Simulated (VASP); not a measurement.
# TaRu (Cmmm) in VASP: a series of runs

The runs below take TaRu through single point, with PBEsol.

All numbers are computed with VASP 6.6.1; they aren't measurements. Logs are shortened: lines on timing, memory, paths and dates and some standing lists are left out, and cuts for length are marked.

### Step 1. The cell of the first run

The structure is orthorhombic, space group Cmmm (No. 65). Conventional cell: a = 3.492 Å, b = 4.944 Å, c = 3.735 Å, α = 90.00°, β = 90.00°, γ = 90.00°. Within 3.5 Å of Ta (site symmetry mmm) lie 8 Ru at 2.56 to 3.10 Å and 6 Ta at 3.03 to 3.49 Å. Ru (site symmetry mmm) has 8 Ta at 2.56 to 3.10 Å and 6 Ru at 3.03 to 3.49 Å within 3.5 Å.

### Step 2. Single point, PBEsol

INCAR reads:

```
SYSTEM = TaRu
  PREC = Accurate
  ENCUT = 520
  EDIFF = 1E-6
  ISMEAR = 0
  SIGMA = 0.15
  LREAL = .False.
  LASPH = .True.
  NELM = 100
  ALGO = Fast
  ISIF = 2
  LWAVE = .False.
  LCHARG = .True.
  GGA = PS
  LELF = .True.
  LVHAR = .True.
  NBANDS = 20
```

KPOINTS reads:

```
regular mesh
0
Gamma
  20 20 12
  0 0 0
```

POSCAR reads:

```
TaRu
1.0
    1.7462023269     -2.4719640204      0.0000000000
    1.7462023269      2.4719640204      0.0000000000
    0.0000000000      0.0000000000      3.7350133902
Ta Ru
1 1
Direct
    0.5000000000      0.5000000000      0.5000000000
    0.0000000000      0.0000000000      0.0000000000
```

Potentials or basis: VASP PAW PBE potentials, release 64 (Ta_pv, Ru_pv).

Command:

```
cat potpaw_PBE.64/Ta_pv/POTCAR potpaw_PBE.64/Ru_pv/POTCAR > POTCAR
mpirun -np 1 vasp_std > vasp.out
```

OUTCAR:

```text
SYSTEM = TaRu
   PREC = Accurate
   ENCUT = 520
   EDIFF = 1E-6
   ISMEAR = 0
   LREAL = .False.
   LASPH = .True.
   NELM = 100
   ISIF = 2
   GGA = PS

 ion  position               nearest neighbor table
   1  0.500  0.500  0.500-   2 2.56   2 2.56   2 2.56   2 2.56   2 3.10   2 3.10   2 3.10   2 3.10

   2  0.000  0.000  0.000-   1 2.56   1 2.56   1 2.56   1 2.56   1 3.10   1 3.10   1 3.10   1 3.10

  LATTYP: Found a base centered orthorhombic cell.
 ALAT       =     3.4924046538
 B/A-ratio  =     1.4156229105
 C/A-ratio  =     1.0694675332

  Lattice vectors:

 A1 = (   1.7462023269,  -2.4719640204,   0.0000000000)
 A2 = (   1.7462023269,   2.4719640204,   0.0000000000)
 A3 = (   0.0000000000,   0.0000000000,   3.7350133902)

Analysis of symmetry for initial positions (statically):
=====================================================================
 Subroutine PRICEL returns:
 Original cell was already a primitive cell.

 Routine SETGRP: Setting up the symmetry group for a
 base centered orthorhombic supercell.

 Subroutine GETGRP returns: Found  8 space group operations
 (whereof  8 operations were pure point group operations)
 out of a pool of  8 trial point group operations.

The static configuration has the point symmetry D_2h.

Analysis of symmetry for dynamics (positions and initial velocities):
=====================================================================
 Subroutine PRICEL returns:
 Original cell was already a primitive cell.

 Routine SETGRP: Setting up the symmetry group for a
 base centered orthorhombic supercell.

 Subroutine GETGRP returns: Found  8 space group operations
 (whereof  8 operations were pure point group operations)
 out of a pool of  8 trial point group operations.

The dynamic configuration has the point symmetry D_2h.

 Subroutine INISYM returns: Found  8 space group operations
 (whereof  8 operations are pure point group operations),
 and found     1 'primitive' translations

----------------------------------------------------------------------------------------

                                     Primitive cell

  volume of cell :      32.2447

  direct lattice vectors                    reciprocal lattice vectors
     1.746202327 -2.471964020  0.000000000     0.286335662 -0.202268316  0.000000000
     1.746202327  2.471964020  0.000000000     0.286335662  0.202268316  0.000000000
     0.000000000  0.000000000  3.735013390     0.000000000  0.000000000  0.267736657

  length of vectors
     3.026520888  3.026520888  3.735013390     0.350571795  0.350571795  0.267736657

  position of ions in fractional coordinates (direct lattice)
     0.500000000  0.500000000  0.500000000
     0.000000000  0.000000000  0.000000000

  ion indices of the primitive-cell ions
   primitive index   ion index
                 1           1
                 2           2

----------------------------------------------------------------------------------------

 KPOINTS: regular mesh

Automatic generation of k-mesh.
 Grid dimensions read from file:
 generate k-points for:   20   20   12

 Generating k-lattice:

  Cartesian coordinates                     Fractional coordinates (reciprocal lattice)
     0.014316783 -0.010113416  0.000000000     0.050000000  0.000000000  0.000000000
     0.014316783  0.010113416  0.000000000     0.000000000  0.050000000  0.000000000
     0.000000000  0.000000000  0.022311388     0.000000000  0.000000000  0.083333333

  Length of vectors
     0.017528590  0.017528590  0.022311388

  Shift w.r.t. Gamma in fractional coordinates (k-lattice)
     0.000000000  0.000000000  0.000000000

 Subroutine IBZKPT returns following result:
 ===========================================

 Found    777 irreducible k-points:

 Following reciprocal coordinates:
            Coordinates               Weight
  0.000000  0.000000  0.000000      1.000000
  0.050000  0.000000  0.000000      4.000000
  0.100000  0.000000  0.000000      4.000000
  0.150000  0.000000  0.000000      4.000000
  0.200000  0.000000  0.000000      4.000000
  0.250000 -0.000000  0.000000      4.000000
[... 16 lines left out ...]
 -0.400000  0.050000  0.000000      4.000000
 -0.350000  0.050000  0.000000      4.000000
 [... further k-points ...]
   k-points           NKPTS =    777   k-points in BZ     NKDIM =    777   number of bands    NBANDS=     20
   number of dos      NEDOS =    301   number of ions     NIONS =      2
   total plane-waves  NPLWV =  16128
   dimension x,y,z NGX =    24 NGY =   24 NGZ =   28
   dimension x,y,z NGXF=    48 NGYF=   48 NGZF=   56
   ions per type =               1   1
   NGX,Y,Z   is equivalent  to a cutoff of  13.18, 13.18, 12.46 a.u.
   NGXF,Y,Z  is equivalent  to a cutoff of  26.37, 26.37, 24.93 a.u.
 SYSTEM =  TaRu
   PREC   = accura    normal or accurate (medium, high low for compatibility)
   ISTART =      0    job   : 0-new  1-cont  2-samecut
   ICHARG =      2    charge: 1-file 2-atom 10-const
   ISPIN  =      1    spin polarized calculation?
   LNONCOLLINEAR =      F non collinear calculations
   LSORBIT =      F    spin-orbit coupling
   LASPH  =      T    aspherical Exc in radial PAW
   ENCUT  =  520.0 eV  38.22 Ry    6.18 a.u.   5.63  5.63  6.94*2*pi/ulx,y,z
   NELM   =    100;   NELMIN=  2; NELMDL= -5     # of ELM steps
   EDIFF  = 0.1E-05   stopping-criterion for ELM
   LREAL  =      F    real-space projection
[... 7 lines left out ...]
   TEBEG  =    0.0;   TEEND  =   0.0 temperature during run
   PSTRESS=    0.0 pullay stress
   NELECT =      25.0000    total number of electrons
   NUPDOWN=      -1.0000    fix difference up-down
   EMIN   =  10.00;   EMAX   =-10.00  energy-range for DOS
   EFERMI =   0.00;   METHOD = LEGACY
   ISMEAR =     0;   SIGMA  =   0.15  broadening in eV -4-tet -1-fermi 0-gaus
   EFERMI_NEDOS =   21; number of points for ismear=-14 and -15
   IALGO  =     68    algorithm
   IMIX   =      4    mixing-type and parameters
     AMIX     =   0.40;   BMIX     =  1.00
     AMIX_MAG =   1.60;   BMIX_MAG =  1.00
  volume/ion in A,a.u.               =      16.12       108.80
  Fermi-wavevector in a.u.,A,eV,Ry     =   1.503956  2.842065 30.774807  2.261884
  Thomas-Fermi vector in A             =   2.614999
   LORBIT       =      0    0 simple, 1 ext, 2 COOP (PROOUT), +10 PAW based schemes
   GGA     = PS    functional components
   LHFCALC =     F    Hartree Fock is set to
   AEXX    =    0.0000 exact exchange contribution
   IVDW    =     0    specifies the selected vdW correction
   LEPSILON=     F    determine dielectric tensor
   LRPA    =     F    only Hartree local field effects (RPA)
 non-spin polarized calculation
 RMM-DIIS sequential band-by-band and
 Gauss-broadening in eV      SIGMA  =   0.15
  energy-cutoff  :      520.00
  volume of cell :       32.24
 maximum number of plane-waves:       888
   NGX = 11   NGY = 11   NGZ = 13

 number of electron      24.9999996 magnetization

 Free energy of the ion-electron system (eV)
  ---------------------------------------------------
  ext. energy  EPLUGINS =         0.00000000
  ---------------------------------------------------
  free energy    TOTEN  =       -22.75231730 eV

  energy without entropy =      -22.73203169  energy(sigma->0) =      -22.74217449

 E-fermi :   8.7146     XC(G=0): -13.2493

 val. band max:        8.7118825790   @ k =   0.3000   0.0000   0.0833
 cond. band min:       8.7146490538   @ k =  -0.4500   0.2500   0.5000
 fundamental gap:      0.0027664748
 Fermi energy:         8.7145714473

 k-point     1 :       0.0000    0.0000    0.0000
  band No.  band energies     occupation
      1     -34.0876      2.00000
      2     -33.9055      2.00000
      3     -33.8039      2.00000
      4     -25.9285      2.00000
      5     -25.7369      2.00000
      6     -25.6543      2.00000
[... 12 lines left out ...]
     19      18.4389      0.00000
     20      22.2949      0.00000

 k-point     2 :       0.0500    0.0000    0.0000
  band No.  band energies     occupation
      1     -34.0862      2.00000
      2     -33.9070      2.00000
      3     -33.8065      2.00000
      4     -25.9296      2.00000
      5     -25.7448      2.00000
      6     -25.6612      2.00000
[... 12 lines left out ...]
     19      18.5602      0.00000
     20      22.1771      0.00000

 k-point     3 :       0.1000    0.0000    0.0000
  band No.  band energies     occupation
      1     -34.0824      2.00000
      2     -33.9119      2.00000
      3     -33.8133      2.00000
      4     -25.9327      2.00000
      5     -25.7723      2.00000
      6     -25.6763      2.00000
[... 12 lines left out ...]
     19      18.8315      0.00000
     20      21.3756      0.00000

 k-point     4 :       0.1500    0.0000    0.0000
  band No.  band energies     occupation
      1     -34.0763      2.00000
      2     -33.9212      2.00000
      3     -33.8223      2.00000
      4     -25.9377      2.00000
      5     -25.8241      2.00000
      6     -25.6904      2.00000
[... 12 lines left out ...]
     19      18.8517      0.00000
     20      20.9108      0.00000

 k-point     5 :       0.2000    0.0000    0.0000
  band No.  band energies     occupation
      1     -34.0687      2.00000
      2     -33.9357      2.00000
      3     -33.8307      2.00000
      4     -25.9439      2.00000
      5     -25.8953      2.00000
      6     -25.7015      2.00000
[... 12 lines left out ...]
     19      18.1953      0.00000
     20      21.1725      0.00000
[... 353 lines left out ...]
      6     -25.7451      2.00000
[... 12 lines left out ...]
     19      21.3302      0.00000
     20      21.6015      0.00000

 k-point    22 :      -0.4500    0.0500    0.0000
  band No.  band energies     occupation
      1     -34.0357      2.00000
      2     -34.0237      2.00000
      3     -33.8486      2.00000
      4     -26.2154      2.00000
      5     -25.9659      2.00000
      6     -25.7408      2.00000
[... 12 lines left out ...]
     19      19.8293      0.00000
     20      21.1386      0.00000

 k-point    23 :      -0.4000    0.0500    0.0000
  band No.  band energies     occupation
      1     -34.0408      2.00000
      2     -34.0124      2.00000
      3     -33.8481      2.00000
      4     -26.1752      2.00000
      5     -25.9596      2.00000
      6     -25.7349      2.00000
[... 12 lines left out ...]
     19      19.8084      0.00000
     20      21.1990      0.00000

 k-point    24 :      -0.3500    0.0500    0.0000
  band No.  band energies     occupation
      1     -34.0478      2.00000
      2     -33.9953      2.00000
      3     -33.8471      2.00000
      4     -26.1150      2.00000
      5     -25.9524      2.00000
      6     -25.7279      2.00000
[... 12 lines left out ...]
     19      20.9274      0.00000
     20      21.4834      0.00000

 [... further k-points ...]
[... 5 lines left out ...]
  --------------------------------------------------------------------------------------
  -------------------------------------------------------------------------------------
  Total        1.4470604     -4.3914158      1.4115356      0.0000000      0.0000000      0.0000000
  in kB       71.9015680   -218.2007709     70.1364148      0.0000000      0.0000000      0.0000000
  external PRESSURE =     -25.3875961 kB  Pullay stress =       0.0000000 kB

 VOLUME and BASIS-vectors are now :
 -----------------------------------------------------------------------------
  energy-cutoff  :      520.00
  volume of cell :       32.24
      direct lattice vectors                 reciprocal lattice vectors
     1.746202327 -2.471964020  0.000000000     0.286335662 -0.202268316  0.000000000
     1.746202327  2.471964020  0.000000000     0.286335662  0.202268316  0.000000000
     0.000000000  0.000000000  3.735013390     0.000000000  0.000000000  0.267736657

 POSITION                                       TOTAL-FORCE (eV/Angst)
 -----------------------------------------------------------------------------------
      1.74620      0.00000      1.86751         0.000000      0.000000      0.000000
      0.00000      0.00000      0.00000         0.000000      0.000000      0.000000
 -----------------------------------------------------------------------------------
    total drift:                                0.000000     -0.000000     -0.000000

  FREE ENERGIE OF THE ION-ELECTRON SYSTEM (eV)
  ---------------------------------------------------
  free  energy   TOTEN  =       -22.7523172983 eV

  energy  without entropy=      -22.7320316901  energy(sigma->0) =      -22.74217449
```

Run time: 4 min. Hardware: 1 thread of AMD EPYC 9R45 (Zen 5), shared host; peak memory 0.52 GiB.

What came out:

- Free energy: -22.7523 eV
- Pressure: -2.5 GPa
- Band gap on the k mesh: zero (an odd number of electrons rules out a gap without spin polarisation)

Levels at points of the mesh, in eV from the Fermi level:
| k point | band 10 | band 11 | band 12 | band 13 | band 14 | band 15 |
| --- | --- | --- | --- | --- | --- | --- |
| (0.00, 0.00, 0.00) | -3.80 | -2.30 | -0.75 | 0.52 | 1.83 | 2.98 |
| (0.50, 0.00, 0.00) | -2.64 | -1.79 | -1.12 | -1.10 | -0.60 | 2.24 |
| (0.50, 0.50, 0.00) | -4.72 | -0.37 | 0.22 | 1.86 | 3.54 | 4.34 |
| (0.00, 0.00, 0.50) | -1.43 | -1.43 | -1.22 | -1.17 | -0.92 | 1.36 |
| (0.50, 0.00, 0.50) | -3.25 | -0.98 | 0.84 | 0.97 | 1.17 | 1.63 |
| (0.50, 0.50, 0.50) | -3.16 | -2.25 | -0.89 | -0.41 | 0.41 | 2.36 |

Caveat: the PAW data sets were made with another functional, which shifts forces and pressure a little; spin-orbit coupling is left out, which moves the levels of the heavy elements.

### Step 3. Single point, PBEsol

INCAR reads:

```
  ALGO = Fast
  EDIFF = 1E-6
  ENCUT = 520
  GGA = PS
  ISIF = 2
  ISMEAR = 0
  LASPH = T
  LCHARG = F
  LREAL = F
  LWAVE = F
  NBANDS = 20
  NELM = 60
  PREC = Accurate
  SIGMA = 0.15
```

KPOINTS reads:

```
k-points
0
Gamma
  20 20 12
```

POSCAR reads:

```
TaRu
1.0
    1.5565883982     -2.2035421987      0.0000000000
    1.5565883982      2.2035421987      0.0000000000
    0.0000000000      0.0000000000      4.7003880125
Ta Ru
1 1
Direct
    0.5000000000      0.5000000000      0.5000000000
    0.0000000000      0.0000000000      0.0000000000
```

Potentials or basis: VASP PAW PBE potentials, release 64 (Ta_pv, Ru_pv).

Command:

```
cat potpaw_PBE.64/Ta_pv/POTCAR potpaw_PBE.64/Ru_pv/POTCAR > POTCAR
mpirun -np 1 vasp_std > vasp.out
```

Run time: 3.9 min. Hardware: 1 thread of AMD EPYC 9R45 (Zen 5), shared host; peak memory 0.52 GiB.

The run converged. Its results:

```
Free energy            : -22.6166 eV
Pressure               : -9.4 GPa
Band gap on the k mesh : zero (an odd number of electrons rules out a gap without spin polarisation)
```

Stress tensor (GPa, compression positive):
```
 -7.27   0.00   0.00
  0.00   6.44   0.00
  0.00   0.00 -27.25
```

Levels at points of the mesh, in eV from the Fermi level:
```csv
k point,band 8,band 9,band 10,band 11,band 12,band 13,band 14,band 15,band 16,band 17
"(0.00, 0.00, 0.00)",-5.35,-3.51,-1.73,-1.19,-1.10,-0.07,0.18,0.56,3.62,4.75
"(0.50, 0.00, 0.00)",-4.00,-3.58,-2.64,-2.27,-1.27,-0.26,0.58,3.74,4.30,5.22
"(0.50, 0.50, 0.00)",-5.18,-5.15,-2.99,0.55,1.53,1.67,1.93,3.75,4.13,8.01
"(0.00, 0.00, 0.50)",-5.66,-3.30,-2.64,-1.43,-1.18,-0.42,-0.42,0.15,3.38,3.53
"(0.50, 0.00, 0.50)",-5.25,-3.75,-3.04,0.11,0.41,1.03,1.62,2.44,4.44,4.48
"(0.50, 0.50, 0.50)",-4.26,-3.70,-2.84,-1.76,-1.05,0.82,1.58,1.93,6.85,7.09
```

Caveat: the cell stands under tension; the PAW data sets were made with another functional, which shifts forces and pressure a little; spin-orbit coupling is left out, which moves the levels of the heavy elements.

### Step 4. Single point, PBEsol

INCAR reads:

```
PREC = Accurate
ENCUT = 520
EDIFF = 1E-6
ISMEAR = 0
SIGMA = 0.15
LREAL = False
LASPH = True
NELM = 60
ALGO = Fast
ISIF = 2
LWAVE = False
LCHARG = False
GGA = PS
NBANDS = 20
```

KPOINTS reads:

```
Automatic mesh
0
Gamma
  20 20 12
```

POSCAR reads:

```
TaRu
1.0
    1.7007413158     -2.4076083715      0.0000000000
    1.7007413158      2.4076083715      0.0000000000
    0.0000000000      0.0000000000      3.9373567296
Ta Ru
1 1
Direct
    0.5000000000      0.5000000000      0.5000000000
    0.0000000000      0.0000000000      0.0000000000
```

Command:

```
cat potpaw_PBE.64/Ta_pv/POTCAR potpaw_PBE.64/Ru_pv/POTCAR > POTCAR
mpirun -np 1 vasp_std > vasp.out
```

Wall time 4 min (1 thread of AMD EPYC 9R45 (Zen 5), shared host); peak memory 0.53 GiB.

It converged, with:

- Free energy: -22.8739 eV
- Pressure: -5.7 GPa
- Band gap on the k mesh: zero (an odd number of electrons rules out a gap without spin polarisation)

Stress tensor (GPa, compression positive):
```
 -1.08   0.00   0.00
  0.00 -15.81   0.00
  0.00   0.00  -0.18
```

Levels at points of the mesh, in eV from the Fermi level:
| k point | band 10 | band 11 | band 12 | band 13 | band 14 | band 15 | band 16 | band 17 |
| --- | --- | --- | --- | --- | --- | --- | --- | --- |
| (0.00, 0.00, 0.00) | -3.27 | -1.89 | -0.55 | 0.11 | 1.51 | 3.30 | 3.49 | 3.77 |
| (0.50, 0.00, 0.00) | -2.81 | -1.62 | -1.49 | -0.92 | -0.25 | 2.51 | 2.97 | 3.28 |
| (0.50, 0.50, 0.00) | -4.51 | 0.07 | 0.70 | 2.09 | 3.41 | 4.15 | 5.86 | 5.97 |
| (0.00, 0.00, 0.50) | -1.48 | -1.38 | -1.21 | -0.86 | -0.82 | 0.70 | 1.87 | 2.17 |
| (0.50, 0.00, 0.50) | -3.18 | -0.63 | 0.88 | 0.89 | 1.08 | 2.04 | 3.27 | 3.96 |
| (0.50, 0.50, 0.50) | -3.03 | -2.14 | -1.00 | -0.13 | 0.80 | 2.01 | 5.65 | 6.90 |

Caveat: the cell stands under tension; the PAW data sets were made with another functional, which shifts forces and pressure a little; spin-orbit coupling is left out, which moves the levels of the heavy elements.

### Step 5. Overview

| cell | gap on the mesh (eV) | pressure (GPa) |
| --- | --- | --- |
| a = 3.027, b = 3.027, c = 3.735 Å, angles 90.0, 90.0, 109.5°, 2 atoms | none | -2.5 |
| a = 2.698, b = 2.698, c = 4.700 Å, angles 90.0, 90.0, 109.5°, 2 atoms | none | -9.4 |
| a = 2.948, b = 2.948, c = 3.937 Å, angles 90.0, 90.0, 109.5°, 2 atoms | none | -5.7 |

Alike in all rows: task single point; level PBEsol; potentials or basis VASP PAW PBE potentials, release 64 (Ta_pv, Ru_pv); no spin polarisation; k mesh 20 × 20 × 12; cutoff (eV) 520; smearing gaussian 0.15 eV.

Caveats: the PAW data sets were made with another functional, which shifts forces and pressure a little; spin-orbit coupling is left out, which moves the levels of the heavy elements; the cell stands under tension (at least some runs).

Absolute energies hang on the potentials; compare differences alone.
